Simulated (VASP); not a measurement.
# KCaF3 (Pm-3m) in VASP: a series of runs

The runs below take KCaF3 through single point, with LDA, BLYP, PBEsol.

Everything below comes from runs of VASP 6.6.1. Logs are shortened: lines on timing, memory, paths and dates and some standing lists are left out, and cuts for length are marked.

## (1) The cell of the first run

Symmetry: Pm-3m, No. 221, cubic system. The conventional cell has a = 4.482 Å, b = 4.482 Å, c = 4.482 Å, α = 90.00°, β = 90.00°, γ = 90.00°. Within 4.2 Å of K (site symmetry m-3m) lie 12 F at 3.17 Å and 8 Ca at 3.88 Å. Within 3.0 Å of Ca (site symmetry m-3m) lie 6 F at 2.24 Å. Within 3.0 Å of F (site symmetry 4/mmm) lie 2 Ca at 2.24 Å.

## (2) Single point, LDA

Input file INCAR:

```
PREC     = Accurate       # precision mode
ENCUT    = 520            # plane-wave cutoff, eV
EDIFF    = 1E-6           # SCF threshold, eV
ISMEAR   = 0              # smearing method
SIGMA    = 0.01           # smearing width, eV
LREAL    = F              # projectors in reciprocal space
LASPH    = T              # aspherical terms in the spheres
NELM     = 100            # most SCF steps
ALGO     = Normal         # electronic algorithm
ISIF     = 2              # what is computed and relaxed
LWAVE    = F              # write WAVECAR
LCHARG   = F              # write CHGCAR
NBANDS   = 28             # bands
```

Input file KPOINTS:

```
Automatic mesh
0
Gamma
  4 4 4
```

Input file POSCAR:

```
KCaF3
1.0
    4.4817260000      0.0000000000      0.0000000000
    0.0000000000      4.4817260000      0.0000000000
    0.0000000000      0.0000000000      4.4817260000
K Ca F
1 1 3
Direct
    0.5000000000      0.5000000000      0.5000000000
    0.0000000000      0.0000000000      0.0000000000
    0.0000000000      0.5000000000      0.0000000000
    0.0000000000      0.0000000000      0.5000000000
    0.5000000000      0.0000000000      0.0000000000
```

Potentials or basis: VASP PAW LDA potentials, release 64 (K_sv, Ca_sv, F).

On the command line:

```
cat potpaw_LDA.64/K_sv/POTCAR potpaw_LDA.64/Ca_sv/POTCAR potpaw_LDA.64/F/POTCAR > POTCAR
mpirun -np 1 vasp_std > vasp.out
```

OUTCAR:

```text
PREC = Accurate
   ENCUT = 520
   EDIFF = 1E-6
   ISMEAR = 0
   LREAL = F
   LASPH = T
   NELM = 100
   ISIF = 2

 ion  position               nearest neighbor table
   1  0.500  0.500  0.500-
   2  0.000  0.000  0.000-   3 2.24   4 2.24   5 2.24   4 2.24   3 2.24   5 2.24
   3  0.000  0.500  0.000-   2 2.24   2 2.24
   4  0.000  0.000  0.500-   2 2.24   2 2.24
   5  0.500  0.000  0.000-   2 2.24   2 2.24

  LATTYP: Found a simple cubic cell.
 ALAT       =     4.4817260000

  Lattice vectors:

 A1 = (   4.4817260000,   0.0000000000,   0.0000000000)
 A2 = (   0.0000000000,   4.4817260000,   0.0000000000)
 A3 = (   0.0000000000,   0.0000000000,   4.4817260000)

Analysis of symmetry for initial positions (statically):
=====================================================================
 Subroutine PRICEL returns:
 Original cell was already a primitive cell.

 Routine SETGRP: Setting up the symmetry group for a
 simple cubic supercell.

 Subroutine GETGRP returns: Found 48 space group operations
 (whereof 48 operations were pure point group operations)
 out of a pool of 48 trial point group operations.

The static configuration has the point symmetry O_h .

Analysis of symmetry for dynamics (positions and initial velocities):
=====================================================================
 Subroutine PRICEL returns:
 Original cell was already a primitive cell.

 Routine SETGRP: Setting up the symmetry group for a
 simple cubic supercell.

 Subroutine GETGRP returns: Found 48 space group operations
 (whereof 48 operations were pure point group operations)
 out of a pool of 48 trial point group operations.

The dynamic configuration has the point symmetry O_h .

 Subroutine INISYM returns: Found 48 space group operations
 (whereof 48 operations are pure point group operations),
 and found     1 'primitive' translations

----------------------------------------------------------------------------------------

                                     Primitive cell

  volume of cell :      90.0194

  direct lattice vectors                    reciprocal lattice vectors
[... 74 lines left out ...]
   LSORBIT =      F    spin-orbit coupling
   LASPH  =      T    aspherical Exc in radial PAW
   ENCUT  =  520.0 eV  38.22 Ry    6.18 a.u.   8.33  8.33  8.33*2*pi/ulx,y,z
   NELM   =    100;   NELMIN=  2; NELMDL= -5     # of ELM steps
   EDIFF  = 0.1E-05   stopping-criterion for ELM
   LREAL  =      F    real-space projection
   EDIFFG = 0.1E-04   stopping-criterion for IOM
   NSW    =      0    number of steps for IOM
   IBRION =     -1    ionic relax: 0-MD 1-quasi-New 2-CG
   NFREE  =      0    steps in history (QN), initial steepest desc. (CG)
   ISIF   =      2    stress and relaxation
   ISYM   =      2    0-nonsym 1-usesym 2-fastsym
   POTIM  = 0.5000    time-step for ionic-motion
   TEBEG  =    0.0;   TEEND  =   0.0 temperature during run
   PSTRESS=    0.0 pullay stress
   NELECT =      40.0000    total number of electrons
   NUPDOWN=      -1.0000    fix difference up-down
   EMIN   =  10.00;   EMAX   =-10.00  energy-range for DOS
   EFERMI =   0.00;   METHOD = LEGACY
   ISMEAR =     0;   SIGMA  =   0.01  broadening in eV -4-tet -1-fermi 0-gaus
   EFERMI_NEDOS =   21; number of points for ismear=-14 and -15
   IALGO  =     38    algorithm
   IMIX   =      4    mixing-type and parameters
     AMIX     =   0.40;   BMIX     =  1.00
     AMIX_MAG =   1.60;   BMIX_MAG =  1.00
  volume/ion in A,a.u.               =      18.00       121.50
  Fermi-wavevector in a.u.,A,eV,Ry     =   1.249250  2.360741 21.233616  1.560627
  Thomas-Fermi vector in A             =   2.383300
   LORBIT       =      0    0 simple, 1 ext, 2 COOP (PROOUT), +10 PAW based schemes
   GGA     = CA    functional components
   LHFCALC =     F    Hartree Fock is set to
   AEXX    =    0.0000 exact exchange contribution
   IVDW    =     0    specifies the selected vdW correction
   LEPSILON=     F    determine dielectric tensor
   LRPA    =     F    only Hartree local field effects (RPA)
 non-spin polarized calculation
 Gauss-broadening in eV      SIGMA  =   0.01
  energy-cutoff  :      520.00
  volume of cell :       90.02
 maximum number of plane-waves:      2469
 NGX is ok and might be reduce to    36
   NGX = 17   NGY = 17   NGZ = 17

 number of electron      40.0000007 magnetization

 Free energy of the ion-electron system (eV)
  ---------------------------------------------------
  ext. energy  EPLUGINS =         0.00000000
  ---------------------------------------------------
  free energy    TOTEN  =       -27.61999528 eV

  energy without entropy =      -27.61999528  energy(sigma->0) =      -27.61999528

 E-fermi :  -2.8799     XC(G=0):  -9.1378

 val. band max:       -2.9888334285   @ k =   0.5000   0.5000   0.5000
 cond. band min:       2.8030761783   @ k =   0.0000   0.0000   0.0000
 fundamental gap:      5.7919096068
 Fermi energy:        -2.8798941474

 k-point     1 :       0.0000    0.0000    0.0000
  band No.  band energies     occupation
      1     -37.9101      2.00000
      2     -29.1862      2.00000
      3     -21.7637      2.00000
      4     -21.6451      2.00000
      5     -21.6451      2.00000
      6     -19.3705      2.00000
[... 299 lines left out ...]
     27       7.6635      0.00000
     28       9.7122      0.00000

------------------------ aborting loop because EDIFF is reached ----------------------------------------

  FORCE on cell =-STRESS in cart. coord.  units (eV):
  Direction    XX          YY          ZZ          XY          YZ          ZX
  --------------------------------------------------------------------------------------
  -------------------------------------------------------------------------------------
  Total       -2.8464190     -2.8464190     -2.8464190     -0.0000000      0.0000000      0.0000000
  in kB      -50.6609710    -50.6609710    -50.6609710     -0.0000000      0.0000000      0.0000000
  external PRESSURE =     -50.6609710 kB  Pullay stress =       0.0000000 kB

 VOLUME and BASIS-vectors are now :
 -----------------------------------------------------------------------------
  energy-cutoff  :      520.00
  volume of cell :       90.02
      direct lattice vectors                 reciprocal lattice vectors
     4.481726000  0.000000000  0.000000000     0.223128322  0.000000000  0.000000000
     0.000000000  4.481726000  0.000000000     0.000000000  0.223128322  0.000000000
     0.000000000  0.000000000  4.481726000     0.000000000  0.000000000  0.223128322

 POSITION                                       TOTAL-FORCE (eV/Angst)
 -----------------------------------------------------------------------------------
      2.24086      2.24086      2.24086         0.000000      0.000000      0.000000
      0.00000      0.00000      0.00000         0.000000      0.000000      0.000000
      0.00000      2.24086      0.00000         0.000000      0.000000      0.000000
      0.00000      0.00000      2.24086         0.000000      0.000000      0.000000
      2.24086      0.00000      0.00000         0.000000      0.000000      0.000000
 -----------------------------------------------------------------------------------
    total drift:                                0.000000      0.000000     -0.000000

  FREE ENERGIE OF THE ION-ELECTRON SYSTEM (eV)
  ---------------------------------------------------
  free  energy   TOTEN  =       -27.6199952780 eV

  energy  without entropy=      -27.6199952780  energy(sigma->0) =      -27.61999528
```

OSZICAR:

```text
N       E                     dE             d eps       ncg     rms          rms(c)
DAV:   1     0.377644493964E+03    0.37764E+03   -0.21019E+04   560   0.139E+03
DAV:   2    -0.394034270164E+01   -0.38158E+03   -0.37394E+03   688   0.399E+02
DAV:   3    -0.285305527005E+02   -0.24590E+02   -0.24497E+02   664   0.102E+02
DAV:   4    -0.304178164847E+02   -0.18873E+01   -0.18841E+01  1064   0.179E+01
DAV:   5    -0.304286589817E+02   -0.10842E-01   -0.10842E-01   692   0.149E+00    0.967E+00
DAV:   6    -0.279078493509E+02    0.25208E+01   -0.10557E+01   640   0.180E+01    0.402E+00
DAV:   7    -0.277442269663E+02    0.16362E+00   -0.51598E-01   856   0.487E+00    0.233E+00
DAV:   8    -0.276234919481E+02    0.12074E+00   -0.18705E-01   728   0.353E+00    0.452E-01
DAV:   9    -0.276203136906E+02    0.31783E-02   -0.33167E-02   864   0.112E+00    0.227E-01
DAV:  10    -0.276200782652E+02    0.23543E-03   -0.45073E-03   728   0.421E-01    0.986E-02
DAV:  11    -0.276200056400E+02    0.72625E-04   -0.15951E-04   800   0.102E-01    0.460E-02
DAV:  12    -0.276199943129E+02    0.11327E-04   -0.74176E-05   836   0.487E-02    0.469E-03
DAV:  13    -0.276199952780E+02   -0.96518E-06   -0.86047E-06   700   0.161E-02
   1 F= -.27619995E+02 E0= -.27619995E+02  d E =-.760882E-55
```

Run time: 22 s. Hardware: 1 thread of Intel Xeon 6975P-C, shared host; peak memory 0.18 GiB.

Results:

- Free energy: -27.6200 eV
- Pressure: -5.1 GPa
- Band gap on the k mesh: 5.79 eV, indirect (least direct gap 5.97 eV)

## (3) Single point, BLYP

Input file INCAR:

```
SYSTEM = KCaF3
AGGAC    = 1.0          
AGGAX    = 1.0          
ALDAC    = 0.0          
ALDAX    = 1.0          
ALGO     = Normal         ! electronic algorithm
EDIFF    = 1E-6           ! SCF threshold, eV
ENCUT    = 520            ! plane-wave cutoff, eV
GGA      = B5             ! functional
ISIF     = 2              ! what is computed and relaxed
ISMEAR   = 0              ! smearing method
LASPH    = .TRUE.         ! aspherical terms in the spheres
LCHARG   = .FALSE.        ! write CHGCAR
LREAL    = .FALSE.        ! projectors in reciprocal space
LWAVE    = .FALSE.        ! write WAVECAR
NBANDS   = 28             ! bands
NELM     = 100            ! most SCF steps
PREC     = Accurate       ! precision mode
SIGMA    = 0.01           ! smearing width, eV
```

Input file KPOINTS:

```
k-points
0
G
  4 4 4
  0 0 0
```

POSCAR is that of step 2.

Potentials or basis: VASP PAW PBE potentials, release 64 (K_sv, Ca_sv, F).

On the command line:

```
cat potpaw_PBE.64/K_sv/POTCAR potpaw_PBE.64/Ca_sv/POTCAR potpaw_PBE.64/F/POTCAR > POTCAR
mpirun -np 1 vasp_std > vasp.out
```

Run time: 42 s. Hardware: 1 thread of Intel Xeon 6975P-C, shared host; peak memory 0.21 GiB.

The run converged. Its results:

```yaml
Free_energy: -25.1029 eV
Pressure: 1.0 GPa
Band_gap_on_the_k_mesh: 6.19 eV, indirect (least direct gap 6.35 eV)
```

Levels at points of the mesh, in eV from the valence-band top:
```
           k point  band 17  band 18  band 19  band 20  band 21  band 22  band 23  band 24
(0.00, 0.00, 0.00)    -0.38    -0.16    -0.16    -0.16     6.19     8.91     8.91     8.91
(0.50, 0.00, 0.00)    -0.61    -0.49    -0.23    -0.23     8.24     8.88     9.26     9.67
(0.50, 0.50, 0.00)    -0.55    -0.55    -0.46    -0.01     9.19     9.46     9.46     9.48
(0.50, 0.50, 0.50)    -1.24     0.00     0.00     0.00     9.71     9.71     9.71    10.05
```

Caveat: the PAW data sets were made with another functional, which shifts forces and pressure a little. As with any semilocal functional, this BLYP gap is likely too small.

## (4) Single point, PBEsol

Input file INCAR:

```
PREC     = Accurate       # precision mode
ENCUT    = 520            # plane-wave cutoff, eV
EDIFF    = 1E-7           # SCF threshold, eV
ISMEAR   = 0              # smearing method
SIGMA    = 0.01           # smearing width, eV
LREAL    = F              # projectors in reciprocal space
LASPH    = T              # aspherical terms in the spheres
NELM     = 80             # most SCF steps
ALGO     = Normal         # electronic algorithm
ISIF     = 2              # what is computed and relaxed
LWAVE    = F              # write WAVECAR
LCHARG   = F              # write CHGCAR
GGA      = PS             # functional
NBANDS   = 28             # bands
```

Input file KPOINTS:

```
regular mesh
0
Gamma
  4 4 4
```

POSCAR is that of step 3.

On the command line:

```
cat potpaw_PBE.64/K_sv/POTCAR potpaw_PBE.64/Ca_sv/POTCAR potpaw_PBE.64/F/POTCAR > POTCAR
mpirun -np 1 vasp_std > vasp.out
```

Wall time 28 s (1 thread of Intel Xeon 6975P-C, shared host); peak memory 0.21 GiB.

The run converged. Its results:

* Free energy: -26.2636 eV
* Pressure: -2.2 GPa
* Band gap on the k mesh: 6.02 eV, indirect (least direct gap 6.19 eV)

Levels at points of the mesh, in eV from the valence-band top:
```tsv
k point	band 17	band 18	band 19	band 20	band 21	band 22	band 23	band 24
(0.00, 0.00, 0.00)	-0.38	-0.17	-0.17	-0.17	6.02	8.81	8.81	8.81
(0.50, 0.00, 0.00)	-0.62	-0.50	-0.24	-0.24	8.11	8.69	9.17	9.60
(0.50, 0.50, 0.00)	-0.57	-0.57	-0.48	-0.01	9.09	9.39	9.39	9.39
(0.50, 0.50, 0.50)	-1.27	0.00	0.00	0.00	9.64	9.64	9.64	9.96
```

Caveat: the PAW data sets were made with another functional, which shifts forces and pressure a little. A k mesh can miss the band edges.

## (5) Summary

```tsv
level	potentials or basis	gap on the mesh (eV)	pressure (GPa)
LDA	VASP PAW LDA potentials, release 64 (K_sv, Ca_sv, F)	5.79	-5.1
BLYP	VASP PAW PBE potentials, release 64 (K_sv, Ca_sv, F)	6.19	1.0
PBEsol	VASP PAW PBE potentials, release 64 (K_sv, Ca_sv, F)	6.02	-2.2
```

Alike in all rows: task single point; no spin polarisation; cell as given; k mesh 4 × 4 × 4; cutoff (eV) 520; smearing gaussian 0.01 eV.

Caveats: the PAW data sets were made with another functional, which shifts forces and pressure a little (some runs).

Total energies depend on the potentials used, so only differences within one code and one set of settings carry meaning.
